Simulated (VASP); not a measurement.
# TcMo (Cmmm) in VASP: further runs

Aim: see how the results for TcMo move with the level of theory and the settings. Levels: PBEsol, BLYP, LDA. Tasks: single point.

All numbers are computed with VASP 6.6.1; they aren't measurements. Logs are shortened: lines on timing, memory, paths and dates and some standing lists are left out, and cuts for length are marked.

### Step 1. The cell of the first run

Symmetry: Cmmm, No. 65, orthorhombic system. Conventional cell: a = 3.098 Å, b = 4.481 Å, c = 4.422 Å, α = 90.00°, β = 90.00°, γ = 90.00°. Tc (site symmetry mmm) has 8 Mo at 2.70 to 3.15 Å and 6 Tc at 2.72 to 3.10 Å within 3.6 Å. Mo (site symmetry mmm) has 8 Tc at 2.70 to 3.15 Å and 6 Mo at 2.72 to 3.10 Å within 3.6 Å.

### Step 2. Single point, PBEsol

INCAR reads:

```
PREC     = Accurate       # precision mode
ENCUT    = 500            # plane-wave cutoff, eV
EDIFF    = 1E-6           # SCF threshold, eV
ISMEAR   = 1              # smearing method
SIGMA    = 0.02           # smearing width, eV
LREAL    = F              # projectors in reciprocal space
LASPH    = T              # aspherical terms in the spheres
NELM     = 120            # most SCF steps
ALGO     = Normal         # electronic algorithm
ISIF     = 2              # what is computed and relaxed
LWAVE    = F              # write WAVECAR
LCHARG   = F              # write CHGCAR
GGA      = PS             # functional
NBANDS   = 20             # bands
GGA_COMPAT= F
```

KPOINTS reads:

```
Automatic mesh
0
Gamma
  9 9 5
```

POSCAR reads:

```
TcMo
1.0
    1.5490510000     -2.2403620000      0.0000000000
    1.5490510000      2.2403620000      0.0000000000
    0.0000000000      0.0000000000      4.4224910000
Tc Mo
1 1
Direct
    0.5000000000      0.5000000000      0.5000000000
    0.0000000000      0.0000000000      0.0000000000
```

Potentials or basis: VASP PAW PBE potentials, release 64 (Tc_pv, Mo_sv).

Started as:

```
$ cat potpaw_PBE.64/Tc_pv/POTCAR potpaw_PBE.64/Mo_sv/POTCAR > POTCAR
$ mpirun -np 1 vasp_std > vasp.out
```

OUTCAR:

```text
PREC = Accurate
   ENCUT = 500
   EDIFF = 1E-6
   ISMEAR = 1
   LREAL = F
   LASPH = T
   NELM = 120
   ISIF = 2
   GGA = PS

 ion  position               nearest neighbor table
   1  0.500  0.500  0.500-   2 2.70   2 2.70   2 2.70   2 2.70   2 3.15   2 3.15   2 3.15   2 3.15

   2  0.000  0.000  0.000-   1 2.70   1 2.70   1 2.70   1 2.70   1 3.15   1 3.15   1 3.15   1 3.15

  LATTYP: Found a base centered orthorhombic cell.
 ALAT       =     3.0981020000
 B/A-ratio  =     1.4462803355
 C/A-ratio  =     1.4274839886

  Lattice vectors:

 A1 = (   1.5490510000,  -2.2403620000,   0.0000000000)
 A2 = (   1.5490510000,   2.2403620000,   0.0000000000)
 A3 = (   0.0000000000,   0.0000000000,   4.4224910000)

Analysis of symmetry for initial positions (statically):
=====================================================================
 Subroutine PRICEL returns:
 Original cell was already a primitive cell.

 Routine SETGRP: Setting up the symmetry group for a
 base centered orthorhombic supercell.

 Subroutine GETGRP returns: Found  8 space group operations
 (whereof  8 operations were pure point group operations)
 out of a pool of  8 trial point group operations.

The static configuration has the point symmetry D_2h.

Analysis of symmetry for dynamics (positions and initial velocities):
=====================================================================
 Subroutine PRICEL returns:
 Original cell was already a primitive cell.

 Routine SETGRP: Setting up the symmetry group for a
 base centered orthorhombic supercell.

 Subroutine GETGRP returns: Found  8 space group operations
 (whereof  8 operations were pure point group operations)
 out of a pool of  8 trial point group operations.

The dynamic configuration has the point symmetry D_2h.

 Subroutine INISYM returns: Found  8 space group operations
 (whereof  8 operations are pure point group operations),
 and found     1 'primitive' translations

----------------------------------------------------------------------------------------

                                     Primitive cell

  volume of cell :      30.6959

  direct lattice vectors                    reciprocal lattice vectors
     1.549051000 -2.240362000  0.000000000     0.322778269 -0.223178219  0.000000000
     1.549051000  2.240362000  0.000000000     0.322778269  0.223178219  0.000000000
     0.000000000  0.000000000  4.422491000     0.000000000  0.000000000  0.226116910

  length of vectors
     2.723743911  2.723743911  4.422491000     0.392421111  0.392421111  0.226116910

  position of ions in fractional coordinates (direct lattice)
     0.500000000  0.500000000  0.500000000
     0.000000000  0.000000000  0.000000000

  ion indices of the primitive-cell ions
   primitive index   ion index
                 1           1
                 2           2

----------------------------------------------------------------------------------------

 KPOINTS: Automatic mesh

Automatic generation of k-mesh.
 Grid dimensions read from file:
 generate k-points for:    9    9    5

 Generating k-lattice:

  Cartesian coordinates                     Fractional coordinates (reciprocal lattice)
     0.035864252 -0.024797580  0.000000000     0.111111111  0.000000000  0.000000000
     0.035864252  0.024797580  0.000000000     0.000000000  0.111111111  0.000000000
     0.000000000  0.000000000  0.045223382     0.000000000  0.000000000  0.200000000

  Length of vectors
     0.043602346  0.043602346  0.045223382

  Shift w.r.t. Gamma in fractional coordinates (k-lattice)
     0.000000000  0.000000000  0.000000000

 Subroutine IBZKPT returns following result:
 ===========================================

 Found     75 irreducible k-points:

 Following reciprocal coordinates:
            Coordinates               Weight
  0.000000  0.000000  0.000000      1.000000
  0.111111 -0.000000  0.000000      4.000000
  0.222222  0.000000  0.000000      4.000000
  0.333333 -0.000000  0.000000      4.000000
  0.444444  0.000000  0.000000      4.000000
  0.111111  0.111111  0.000000      2.000000
[... 16 lines left out ...]
 -0.333333  0.333333  0.000000      2.000000
  0.444444  0.444444  0.000000      2.000000
 [... further k-points ...]
   k-points           NKPTS =     75   k-points in BZ     NKDIM =     75   number of bands    NBANDS=     20
   number of dos      NEDOS =    301   number of ions     NIONS =      2
   total plane-waves  NPLWV =  12800
   dimension x,y,z NGX =    20 NGY =   20 NGZ =   32
   dimension x,y,z NGXF=    40 NGYF=   40 NGZF=   64
   ions per type =               1   1
   NGX,Y,Z   is equivalent  to a cutoff of  12.21, 12.21, 12.03 a.u.
   NGXF,Y,Z  is equivalent  to a cutoff of  24.41, 24.41, 24.06 a.u.
 SYSTEM =  unknown system
   PREC   = accura    normal or accurate (medium, high low for compatibility)
   ISTART =      0    job   : 0-new  1-cont  2-samecut
   ICHARG =      2    charge: 1-file 2-atom 10-const
   ISPIN  =      1    spin polarized calculation?
   LNONCOLLINEAR =      F non collinear calculations
   LSORBIT =      F    spin-orbit coupling
   LASPH  =      T    aspherical Exc in radial PAW
   ENCUT  =  500.0 eV  36.75 Ry    6.06 a.u.   4.97  4.97  8.06*2*pi/ulx,y,z
   NELM   =    120;   NELMIN=  2; NELMDL= -5     # of ELM steps
   EDIFF  = 0.1E-05   stopping-criterion for ELM
   LREAL  =      F    real-space projection
   EDIFFG = 0.1E-04   stopping-criterion for IOM
   NSW    =      0    number of steps for IOM
   IBRION =     -1    ionic relax: 0-MD 1-quasi-New 2-CG
   NFREE  =      0    steps in history (QN), initial steepest desc. (CG)
   ISIF   =      2    stress and relaxation
   ISYM   =      2    0-nonsym 1-usesym 2-fastsym
   POTIM  = 0.5000    time-step for ionic-motion
   TEBEG  =    0.0;   TEEND  =   0.0 temperature during run
   PSTRESS=    0.0 pullay stress
   NELECT =      27.0000    total number of electrons
   NUPDOWN=      -1.0000    fix difference up-down
   EMIN   =  10.00;   EMAX   =-10.00  energy-range for DOS
   EFERMI =   0.00;   METHOD = LEGACY
   ISMEAR =     1;   SIGMA  =   0.02  broadening in eV -4-tet -1-fermi 0-gaus
   EFERMI_NEDOS =   21; number of points for ismear=-14 and -15
   IALGO  =     38    algorithm
   IMIX   =      4    mixing-type and parameters
     AMIX     =   0.40;   BMIX     =  1.00
     AMIX_MAG =   1.60;   BMIX_MAG =  1.00
  volume/ion in A,a.u.               =      15.35       103.57
  Fermi-wavevector in a.u.,A,eV,Ry     =   1.568565  2.964158 33.475713  2.460396
  Thomas-Fermi vector in A             =   2.670577
   LORBIT       =      0    0 simple, 1 ext, 2 COOP (PROOUT), +10 PAW based schemes
   GGA     = PS    functional components
   LHFCALC =     F    Hartree Fock is set to
   AEXX    =    0.0000 exact exchange contribution
   IVDW    =     0    specifies the selected vdW correction
   LEPSILON=     F    determine dielectric tensor
   LRPA    =     F    only Hartree local field effects (RPA)
 non-spin polarized calculation
 Methfessel and Paxton  Order N= 1 SIGMA  =   0.02
  energy-cutoff  :      500.00
  volume of cell :       30.70
 maximum number of plane-waves:       795
   NGX =  9   NGY =  9   NGZ = 17

 number of electron      27.0000001 magnetization

 Free energy of the ion-electron system (eV)
  ---------------------------------------------------
  ext. energy  EPLUGINS =         0.00000000
  ---------------------------------------------------
  free energy    TOTEN  =       -22.77614341 eV

  energy without entropy =      -22.77633235  energy(sigma->0) =      -22.77620639

 E-fermi :  12.4640     XC(G=0): -13.5863

 val. band max:       12.4478046863   @ k =  -0.3333   0.3333   0.2000
 cond. band min:      12.4773549027   @ k =  -0.1111   0.1111   0.0000
 fundamental gap:      0.0295502164
 Fermi energy:        12.4639974969

 k-point     1 :       0.0000    0.0000    0.0000
  band No.  band energies     occupation
      1     -48.8323      2.00000
      2     -26.9501      2.00000
      3     -26.5211      2.00000
      4     -26.3349      2.00000
      5     -22.8691      2.00000
      6     -22.4158      2.00000
[... 12 lines left out ...]
     19      16.4632      0.00000
     20      23.4182      0.00000

 k-point     2 :       0.1111   -0.0000    0.0000
  band No.  band energies     occupation
      1     -48.8162      2.00000
      2     -26.9299      2.00000
      3     -26.5734      2.00000
      4     -26.3757      2.00000
      5     -22.8671      2.00000
      6     -22.5028      2.00000
[... 12 lines left out ...]
     19      17.5454      0.00000
     20      23.1284      0.00000

 k-point     3 :       0.2222    0.0000    0.0000
  band No.  band energies     occupation
      1     -48.7752      2.00000
      2     -26.8784      2.00000
      3     -26.7584      2.00000
      4     -26.4226      2.00000
      5     -22.8624      2.00000
      6     -22.7976      2.00000
[... 12 lines left out ...]
     19      19.8165      0.00000
     20      22.4820      0.00000

 k-point     4 :       0.3333   -0.0000    0.0000
  band No.  band energies     occupation
      1     -48.7280      2.00000
      2     -26.9919      2.00000
      3     -26.8190      2.00000
      4     -26.4459      2.00000
      5     -23.1460      2.00000
      6     -22.8575      2.00000
[... 12 lines left out ...]
     19      22.1530      0.00000
     20      22.3415      0.00000

 k-point     5 :       0.4444    0.0000    0.0000
  band No.  band energies     occupation
      1     -48.6970      2.00000
      2     -27.1450      2.00000
      3     -26.7798      2.00000
      4     -26.4569      2.00000
      5     -23.3693      2.00000
      6     -22.8546      2.00000
[... 12 lines left out ...]
     19      19.4973      0.00000
     20      23.1113      0.00000
[... 353 lines left out ...]
      6     -22.9209      2.00000
[... 12 lines left out ...]
     19      19.3758      0.00000
     20      22.8599      0.00000

 k-point    22 :      -0.4444    0.3333    0.0000
  band No.  band energies     occupation
      1     -48.6316      2.00000
      2     -27.1033      2.00000
      3     -26.8137      2.00000
      4     -26.7745      2.00000
      5     -23.3108      2.00000
      6     -22.8322      2.00000
[... 12 lines left out ...]
     19      21.8747      0.00000
     20      21.9588      0.00000

 k-point    23 :      -0.3333    0.3333    0.0000
  band No.  band energies     occupation
      1     -48.6602      2.00000
      2     -26.9920      2.00000
      3     -26.8045      2.00000
      4     -26.7761      2.00000
      5     -23.1616      2.00000
      6     -22.7700      2.00000
[... 12 lines left out ...]
     19      20.4971      0.00000
     20      22.0759      0.00000

 k-point    24 :       0.4444    0.4444    0.0000
  band No.  band energies     occupation
      1     -48.6058      2.00000
      2     -27.1752      2.00000
      3     -26.8712      2.00000
      4     -26.7536      2.00000
      5     -23.4115      2.00000
      6     -22.9077      2.00000
[... 12 lines left out ...]
     19      20.7550      0.00000
     20      22.0785      0.00000

 [... further k-points ...]
[... 5 lines left out ...]
  --------------------------------------------------------------------------------------
  -------------------------------------------------------------------------------------
  Total       -2.1110237     -2.4866365     -2.0964328      0.0000000      0.0000000      0.0000000
  in kB     -110.1850895   -129.7902325   -109.4235171      0.0000000      0.0000000      0.0000000
  external PRESSURE =    -116.4662797 kB  Pullay stress =       0.0000000 kB

 VOLUME and BASIS-vectors are now :
 -----------------------------------------------------------------------------
  energy-cutoff  :      500.00
  volume of cell :       30.70
      direct lattice vectors                 reciprocal lattice vectors
     1.549051000 -2.240362000  0.000000000     0.322778269 -0.223178219  0.000000000
     1.549051000  2.240362000  0.000000000     0.322778269  0.223178219  0.000000000
     0.000000000  0.000000000  4.422491000     0.000000000  0.000000000  0.226116910

 POSITION                                       TOTAL-FORCE (eV/Angst)
 -----------------------------------------------------------------------------------
      1.54905      0.00000      2.21125         0.000000     -0.000000      0.000000
      0.00000      0.00000      0.00000        -0.000000      0.000000      0.000000
 -----------------------------------------------------------------------------------
    total drift:                                0.000000      0.000000      0.000000

  FREE ENERGIE OF THE ION-ELECTRON SYSTEM (eV)
  ---------------------------------------------------
  free  energy   TOTEN  =       -22.7761434063 eV

  energy  without entropy=      -22.7763323547  energy(sigma->0) =      -22.77620639
```

Wall time 36 s (1 thread of AMD EPYC 7R43 (Zen 3), shared host); peak memory 0.13 GiB.

Results:

```yaml
Free_energy: -22.7761 eV
Pressure: -11.6 GPa
Band_gap_on_the_k_mesh: zero (an odd number of electrons rules out a gap without spin polarisation)
```

Caveat: the cell stands under tension; the PAW data sets were made with another functional, which shifts forces and pressure a little.

[end of part 1 of 2]
